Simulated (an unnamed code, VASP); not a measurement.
## Cross-check of Cs2AgBiBr6 between VASP and the unnamed code

Wanted: the spread between two codes on one cell, functional and k mesh. The cell is taken from a series of runs on this material, whose earlier steps may have relaxed, scaled, displaced or heated it; both programs get it as it stands.

Calculated with the unnamed code; plane waves, with VASP 6.6.1 beside it; HSE06.

## (1) Set-up

It takes space group Fm-3m (No. 225, cubic). Conventional cell: a = 11.488 Å, b = 11.488 Å, c = 11.488 Å, α = 90.00°, β = 90.00°, γ = 90.00°. Nearest to Cs lie 12 Br at 4.06 Å. Nearest to Ag lie 6 Br at 2.86 Å. Bi has 6 Br at 2.89 Å nearest. Br has 1 Ag at 2.86 Å and 1 Bi at 2.89 Å and 4 Cs at 4.06 Å nearest. Farther neighbours and most contacts between anions are not listed.

## (2) the unnamed code: single point, HSE06

The unnamed code runs on its PAW soft_1 files.

A single point takes one fixed geometry, so differences don't come from the geometry; what else differs is listed under the comparison.

File input.yaml:

```yaml
crystal:
  lattice:
    - [0.0, 5.744148, 5.744148]
    - [5.744148, 0.0, 5.744148]
    - [5.744148, 5.744148, 0.0]
  atoms:
    - { symbol: Cs, position: [0.75, 0.75, 0.75] }
    - { symbol: Cs, position: [0.25, 0.25, 0.25] }
    - { symbol: Ag, position: [0.5, 0.5, 0.5] }
    - { symbol: Bi, position: [0.0, 0.0, 0.0] }
    - { symbol: Br, position: [0.7487506377, 0.2512493623, 0.2512493623] }
    - { symbol: Br, position: [0.2512493623, 0.2512493623, 0.7487506377] }
    - { symbol: Br, position: [0.2512493623, 0.7487506377, 0.7487506377] }
    - { symbol: Br, position: [0.2512493623, 0.7487506377, 0.2512493623] }
    - { symbol: Br, position: [0.7487506377, 0.2512493623, 0.7487506377] }
    - { symbol: Br, position: [0.7487506377, 0.7487506377, 0.2512493623] }
kpoints:
  mp_grid: { grid: [2, 2, 2] }
  band_path:
    path:
      - [0.0, 0.0, 0.0]
      - [0.5, 0.0, 0.5]
      - [0.625, 0.25, 0.625]
      - [0.375, 0.375, 0.75]
      - [0.5, 0.5, 0.5]
      - [0.5, 0.25, 0.75]
      - [0.5, 0.4, 0.6]
    npoints: 1
hamiltonian:
  xc: hse06
  pseudopotentials: { kind: paw, paw: { folder: soft_1 } }
scf:
  occupations: { method: fixed }
  n_extra_bands: 7
output:
  eigenvalues: true
```

The run is started by

```console
$ dft run input.yaml --threads 3 --pin off --max-ram 92160MiB --backend cuda --events-out ev --progress --plain --runs-dir out --devices 1 --max-vram 13GiB
```

Numbers of over 12 decimals in the logs are rounded to 6 here.

The log of the run:

```text
scf.n_extra_bands = 7 over 47 filled bands (N_el = 94.0): the run solves 54 bands
GPUs: using 1 of 1 available (devices: 1).
Engine: dft, x86_64-unknown-linux-gnu
Pseudopotentials: kind: paw
Pseudopotential: Cs, paw, valence charge 9, recommended cutoff 420 eV (normal), soft_1/Cs.paw
Pseudopotential: Ag, paw, valence charge 19, recommended cutoff 420 eV (normal), soft_1/Ag.paw
Pseudopotential: Bi, paw, valence charge 15, recommended cutoff 420 eV (normal), soft_1/Bi.paw
Pseudopotential: Br, paw, valence charge 7, recommended cutoff 420 eV (normal), soft_1/Br.paw
Functional definition: HSE06
  parameter a = 0.25
  parameter omega = 0.11/bohr
  exchange = pbe_x - a*pbe_x_sr(omega) + a*exact_x_sr(omega)
  correlation = pbe_c
davidson cushion auto → on  (no smearing: the cushion is to keep the highest requested band from converging to the state above it; pin scf.eigensolver.cushion to override)
device memory: the entry about to start is reckoned to put 4.5 GiB on a device that reports 22.4 GiB free (of which the cap on the GPU budget leaves the run 13.0 GiB)
GPU FFT provider: cuFFT
GPU libraries: cuBLAS 13.8.2, cuFFT 12.4.0, cuSOLVER 12.3.4
Crystal: 10 atoms, lattice volume = 379.059 Å³
Basis set: ecut = 420 eV, 7391 PW (Γ)
Bands: 54, of which v1, the nominal top of the filled ones, is band 47 counted from 1 (46 counted from 0)
Symmetry: 48 space group operations
Space group: Fm-3m (ITA 225), of the structure as read, at distance tolerance 7.2e-5 Å
k-points: 3 of 8
Non-local potential: Cs, projectors of the file, l = 0: 3, l = 1: 2, l = 2: 2, l = 3: 2
Non-local potential: Ag, projectors of the file, l = 0: 3, l = 1: 2, l = 2: 2, l = 3: 1
Non-local potential: Bi, projectors of the file, l = 0: 2, l = 1: 2, l = 2: 2, l = 3: 1
Non-local potential: Br, projectors of the file, l = 0: 2, l = 1: 2, l = 2: 2
PAW form: soft (Blöchl's): semilocal exchange-correlation on the pseudo side does not see the compensation charge
PAW frozen core: Cs, regenerated for the run's functional, and the local potential with it (the file was generated under x = pbe(κ = 0.804, μ = 0.219515), c = pbe(β = 0.066725))
PAW frozen core: Ag, regenerated for the run's functional, and the local potential with it (the file was generated under x = pbe(κ = 0.804, μ = 0.219515), c = pbe(β = 0.066725))
PAW frozen core: Bi, regenerated for the run's functional, and the local potential with it (the file was generated under x = pbe(κ = 0.804, μ = 0.219515), c = pbe(β = 0.066725))
PAW frozen core: Br, regenerated for the run's functional, and the local potential with it (the file was generated under x = pbe(κ = 0.804, μ = 0.219515), c = pbe(β = 0.066725))
PAW one-centre angular grid: Cs, 194 points (default); XC on 96 Gauss nodes
PAW one-centre angular grid: Ag, 590 points (default); XC on 96 Gauss nodes
PAW one-centre angular grid: Bi, 590 points (default); XC on 64 Gauss nodes
PAW one-centre angular grid: Br, 110 points (default); XC on 64 Gauss nodes
Initial density: superposition of atomic densities (chi_scale 0.1, normalization cell, long waves kept (reshape's long-wave potential 0.00 eV rms))
Initial wavefunctions: pseudopotential atomic-orbital guess
GPU buffer pool allocated for 216000 grid points (all kernels)
GPU transforms: local potential and band sums: pruned to the plane-wave sphere, on 54×60×60
Functional: x = pbe(κ = 0.804, μ = 0.219515), c = pbe(β = 0.066725), warm-up for x = pbe(κ = 0.804, μ = 0.219515) + 0.25 (exact − pbe) at short range (hse, ω = 0.207870 Å⁻¹), c = pbe(β = 0.066725); HSE06 as pw.x's `hse` composes it (authors' and Libxc's form: `xc: wpbeh`)
SCF iter   1: F=—  HF=-48044.344693 eV  |F-HF|=—  |Δ(HF+E_count)|=         —  Δρ=2.80e-2  dr2=5.87e0  ethr=1.00e-1  ⟨swp⟩=6.0  Hψ=452  notcnv=0
preconditioner: auto → none  [insulator: Δε(μ)=1.495 eV  Ē_g=9.759 eV  n_scr=58 (ndim 8)  ℏωp=16.2 eV  f_vac=0.014]
SCF iter   2: F=—  HF=-48042.630441 eV  |F-HF|=—  |Δ(HF+E_count)|=    1.71e0  Δρ=1.77e-2  dr2=2.54e0  ethr=6.25e-3  ⟨swp⟩=6.3  Hψ=489  notcnv=0  defer=4
SCF iter   3: F=—  HF=-48042.194003 eV  |F-HF|=—  |Δ(HF+E_count)|=   4.36e-1  Δρ=7.36e-3  dr2=5.04e-1  ethr=2.71e-3  ⟨swp⟩=6.0  Hψ=462  notcnv=0  defer=2
SCF iter   4: F=—  HF=-48042.095485 eV  |F-HF|=—  |Δ(HF+E_count)|=   9.85e-2  Δρ=3.53e-3  dr2=5.90e-2  ethr=5.36e-4  ⟨swp⟩=5.0  Hψ=397  notcnv=0  defer=3
iter 5 solved again at ethr=5.11e-6 eV; its pass at ethr=6.28e-5 eV (dr2=4.80e-3 eV) is discarded
SCF iter   5: F=—  HF=-48042.091246 eV  |F-HF|=—  |Δ(HF+E_count)|=   4.24e-3  Δρ=1.12e-3  dr2=4.53e-3  ethr=5.11e-6  ⟨swp⟩=5.7  Hψ=842  notcnv=0  defer=3
SCF iter   6: F=—  HF=-48042.092453 eV  |F-HF|=—  |Δ(HF+E_count)|=   1.21e-3  Δρ=2.57e-4  dr2=2.26e-4  ethr=4.82e-6  ⟨swp⟩=4.7  Hψ=439  notcnv=0  defer=2
SCF iter   7: F=-48042.092641 eV  HF=-48042.092633 eV  |F-HF|=7.73e-6  |Δ(HF+E_count)|=   1.81e-4  Δρ=5.69e-5  dr2=1.05e-5  ethr=2.40e-7  ⟨swp⟩=7.3  Hψ=482  notcnv=0  defer=2
SCF 1 stopped early in 7 iterations: F = -48042.092641 eV  dr2 = 1.05e-5
  greatest PAW one-centre occupation: 1.001 electrons in one spin orbital (limit 2), on the Ag atom at site 2 (counted from 0), in its partial waves of l = 0
device memory: the entry about to start is reckoned to put 5.2 GiB (of the 5.3 GiB reckoned in all, the device holds 0.1 GiB already) on a device that reports 22.1 GiB free (of which the cap on the GPU budget leaves the run 12.9 GiB)
GPU FFT provider: cuFFT
GPU libraries: cuBLAS 13.8.2, cuFFT 12.4.0, cuSOLVER 12.3.4
Initial density: handed on by an earlier stage of this run
Initial wavefunctions: those handed on with the density
GPU buffer pool allocated for 216000 grid points (all kernels)
GPU transforms: local potential and band sums: pruned to the plane-wave sphere, on 54×60×60
Functional: x = pbe(κ = 0.804, μ = 0.219515) + 0.25 (exact − pbe) at short range (hse, ω = 0.207870 Å⁻¹), c = pbe(β = 0.066725); HSE06 as pw.x's `hse` composes it (authors' and Libxc's form: `xc: wpbeh`)
Exchange kernel: α = 0.2500, screened, ω = 0.2079 Å⁻¹, Wigner–Seitz truncation, v(0) = 1028.9716 eV·Å³, q-mesh 2×2×2, nearest image of the exchange supercell L = 16.25 Å, pair-density grid 30×30×30, without the augmentation charges, whose exchange is taken in its separable form by FFT convolution over the k-point mesh (sized by the pseudopotential files, 45×45×45 at the most), smooth part of the exact exchange by density-matrix convolution in up to 3.15 GiB of GPU memory as planned if the GPU has room (build and FFT work areas not counted)
Frozen-core exchange: fock
SCF iter   1: F=—  HF=-48070.522810 eV  |F-HF|=—  |Δ(HF+E_count)|=         —  Δρ=4.61e-3  dr2=1.19e-1  ethr=1.12e-7  ⟨swp⟩=10.7  Hψ=1040  notcnv=0
preconditioner: auto → none  [insulator: Δε(μ)=2.265 eV  Ē_g=10.929 eV  n_scr=58 (ndim 8)  ℏωp=16.2 eV  f_vac=0.051]
SCF iter   2: F=—  HF=-48070.490350 eV  |F-HF|=—  |Δ(HF+E_count)|=   3.25e-2  Δρ=1.36e-3  dr2=9.78e-3  ethr=1.12e-7  ⟨swp⟩=7.3  Hψ=778  notcnv=0
SCF iter   3: F=—  HF=-48070.511459 eV  |F-HF|=—  |Δ(HF+E_count)|=   2.11e-2  Δρ=9.26e-4  dr2=3.13e-3  ethr=1.12e-7  ⟨swp⟩=6.7  Hψ=716  notcnv=0
SCF iter   4: F=—  HF=-48070.510460 eV  |F-HF|=—  |Δ(HF+E_count)|=   9.99e-4  Δρ=8.50e-5  dr2=1.25e-4  ethr=1.12e-7  ⟨swp⟩=4.3  Hψ=581  notcnv=0
SCF iter   5: F=—  HF=-48070.510924 eV  |F-HF|=—  |Δ(HF+E_count)|=   4.64e-4  Δρ=7.50e-5  dr2=7.96e-5  ethr=6.67e-8  ⟨swp⟩=4.7  Hψ=488  notcnv=0
SCF iter   6: F=-48070.510899 eV  HF=-48070.510902 eV  |F-HF|=2.87e-6  |Δ(HF+E_count)|=   2.13e-5  Δρ=2.81e-5  dr2=5.75e-6  ethr=6.67e-8  ⟨swp⟩=3.7  Hψ=439  notcnv=0
SCF 2 stopped early in 6 iterations: F = -48070.510899 eV  dr2 = 5.75e-6
  greatest PAW one-centre occupation: 1.004 electrons in one spin orbital (limit 2), on the Ag atom at site 2 (counted from 0), in its partial waves of l = 0
hybrid outer 1: dexx = +2.683e-2 eV, tail = 8.75e-5 eV
GPU FFT provider: cuFFT
GPU libraries: cuBLAS 13.8.2, cuFFT 12.4.0, cuSOLVER 12.3.4
GPU buffer pool allocated for 216000 grid points (all kernels)
GPU transforms: local potential and band sums: pruned to the plane-wave sphere, on 54×60×60
Exchange kernel: α = 0.2500, screened, ω = 0.2079 Å⁻¹, Wigner–Seitz truncation, v(0) = 1028.9716 eV·Å³, q-mesh 2×2×2, nearest image of the exchange supercell L = 16.25 Å, pair-density grid 30×30×30, without the augmentation charges, whose exchange is taken in its separable form by FFT convolution over the k-point mesh (sized by the pseudopotential files, 45×45×45 at the most), smooth part of the exact exchange by density-matrix convolution in up to 3.15 GiB of GPU memory as planned if the GPU has room (build and FFT work areas not counted)
Frozen-core exchange: fock
SCF iter   1: F=—  HF=-48070.511483 eV  |F-HF|=—  |Δ(HF+E_count)|=         —  Δρ=3.77e-5  dr2=4.02e-6  ethr=4.65e-7  ⟨swp⟩=3.3  Hψ=410  notcnv=0
preconditioner: auto → none  [insulator: Δε(μ)=2.213 eV  Ē_g=10.875 eV  n_scr=58 (ndim 8)  ℏωp=16.2 eV  f_vac=0.053]
SCF iter   2: F=—  HF=-48070.511483 eV  |F-HF|=—  |Δ(HF+E_count)|=   1.75e-9  Δρ=1.74e-5  dr2=6.87e-7  ethr=3.25e-9  ⟨swp⟩=5.0  Hψ=512  notcnv=0  defer=1
SCF iter   3: F=—  HF=-48070.511483 eV  |F-HF|=—  |Δ(HF+E_count)|=   7.11e-7  Δρ=4.82e-6  dr2=1.14e-7  ethr=6.01e-10  ⟨swp⟩=5.7  Hψ=467  notcnv=0  defer=1
iter 4 solved again at ethr=5.45e-12 eV; its pass at ethr=1.05e-10 eV (dr2=5.12e-9 eV) is discarded
SCF iter   4: F=-48070.511483 eV  HF=-48070.511483 eV  |F-HF|=3.86e-9  |Δ(HF+E_count)|=   4.61e-8  Δρ=1.01e-6  dr2=7.12e-9  ethr=5.45e-12  ⟨swp⟩=3.3  Hψ=870  notcnv=0
SCF 3 converged in 4 iterations: F = -48070.511483 eV  dr2 = 7.12e-9
hybrid outer 2: dexx = +1.396e-6 eV, tail = 6.32e-8 eV, Δε = 4.47e-3 eV (about 1.24e-4 eV left of the loop's levels)
device memory: the entry about to start is reckoned to put 1.6 GiB on a device that reports 22.8 GiB free (of which the cap on the GPU budget leaves the run 13.0 GiB)
NSCF: frozen V_eff on 7 k-points
hybrid SCF converged: 2 outer / 10 inner (+7 warm-up), last move |dexx| = 1.40e-6 eV, tail = 6.32e-8 eV
Stability not checked: this state was not tested for a lower state beside it, because the functional holds exact exchange (a hybrid, or Hartree-Fock), whose exchange loop this test does not read (fock_operator; see scf.lower_state_search)
Free energy (F): -48070.511484 eV
Frozen-core exchange: fock
Harris-Foulkes:  -48070.511484 eV  (|F-HF|=3.86e-9)
Internal energy: -48070.511484 eV  (E = F + TS)
E sigma→0 (E₀):  -48070.511484 eV
Fermi energy:    2.928146 eV
--- Per-component energies (eV) ---
  E_band       = -1002.142408
  E_kinetic    = 1793.970491
  E_local      = -8060.130954  (includes V_loc(G=0)·N_el)
  E_nonlocal   = 795.723173
  E_hartree    = 3362.381636
  E_xc         = -1473.881904
  E_vxc        = -1008.266690  (∫ρ·V_xc dr)
  E_exx        = -226.558219  (= α·E_x^exact, valence–valence)
  E_paw        = -38799.710069  (= ΣΔE_a)
  E_vpaw       = -795.084788  (= ΣTr[D̂ρ^β])
  E_aug_tail   = 0.000601  (compensation charges beyond the density's cutoff)
  E_ewald      = -5459.383762
  E_core_change = -2.922477  (= ΣΔE_core)
  E_smearing   = -0.000000  (= −TS)
  E_closure    = -0.000000  (closes the sum)
  Σ components = -48070.511484   (vs F -48070.511484, Δ=0.00e0)
--- Band table (eV) ---
  k-point 0: bands = [... 43 lower, 1.7701, 1.7701, 2.1952, 2.1952, 6.1070, 6.1070, 6.1070, 7.6206, ... 3 higher]
  k-point 1: bands = [... 43 lower, 1.4999, 1.6769, 1.6769, 1.7204, 5.1405, 7.3274, 7.3274, 8.9770, ... 3 higher]
  k-point 2: bands = [... 43 lower, 1.3282, 1.7571, 2.1895, 2.9281, 6.5471, 6.5471, 6.8781, 8.4863, ... 3 higher]
```

Run time: 26 s. Hardware: 1 × NVIDIA H100 80GB HBM3 (shared by up to 6 runs) with 3 threads of AMD EPYC 7R13 (Zen 3), shared host; peak memory 1.3 GiB.

Reading the cycles: dr2 is the Hartree energy of the density residual (eV), the measure of convergence; HF is the Harris–Foulkes estimate of the energy, which meets the free energy F at convergence.

[end of part 1 of 2]

[Lines on the potential files, build, host, timing and source positions are cut from VASP's logs without a mark.]

[Logs are printed without paths, hosts, clocks, repeated set-up lines and the standing remarks that a program may print on its own settings, such as how far it seeks lower states.]

[Hosts, paths, dates, database ids (printed as entryN), source tags and the programs' standing remarks are cut or masked in the printed files.]

[VASP runs that did not converge can be left out without a line of their own.]
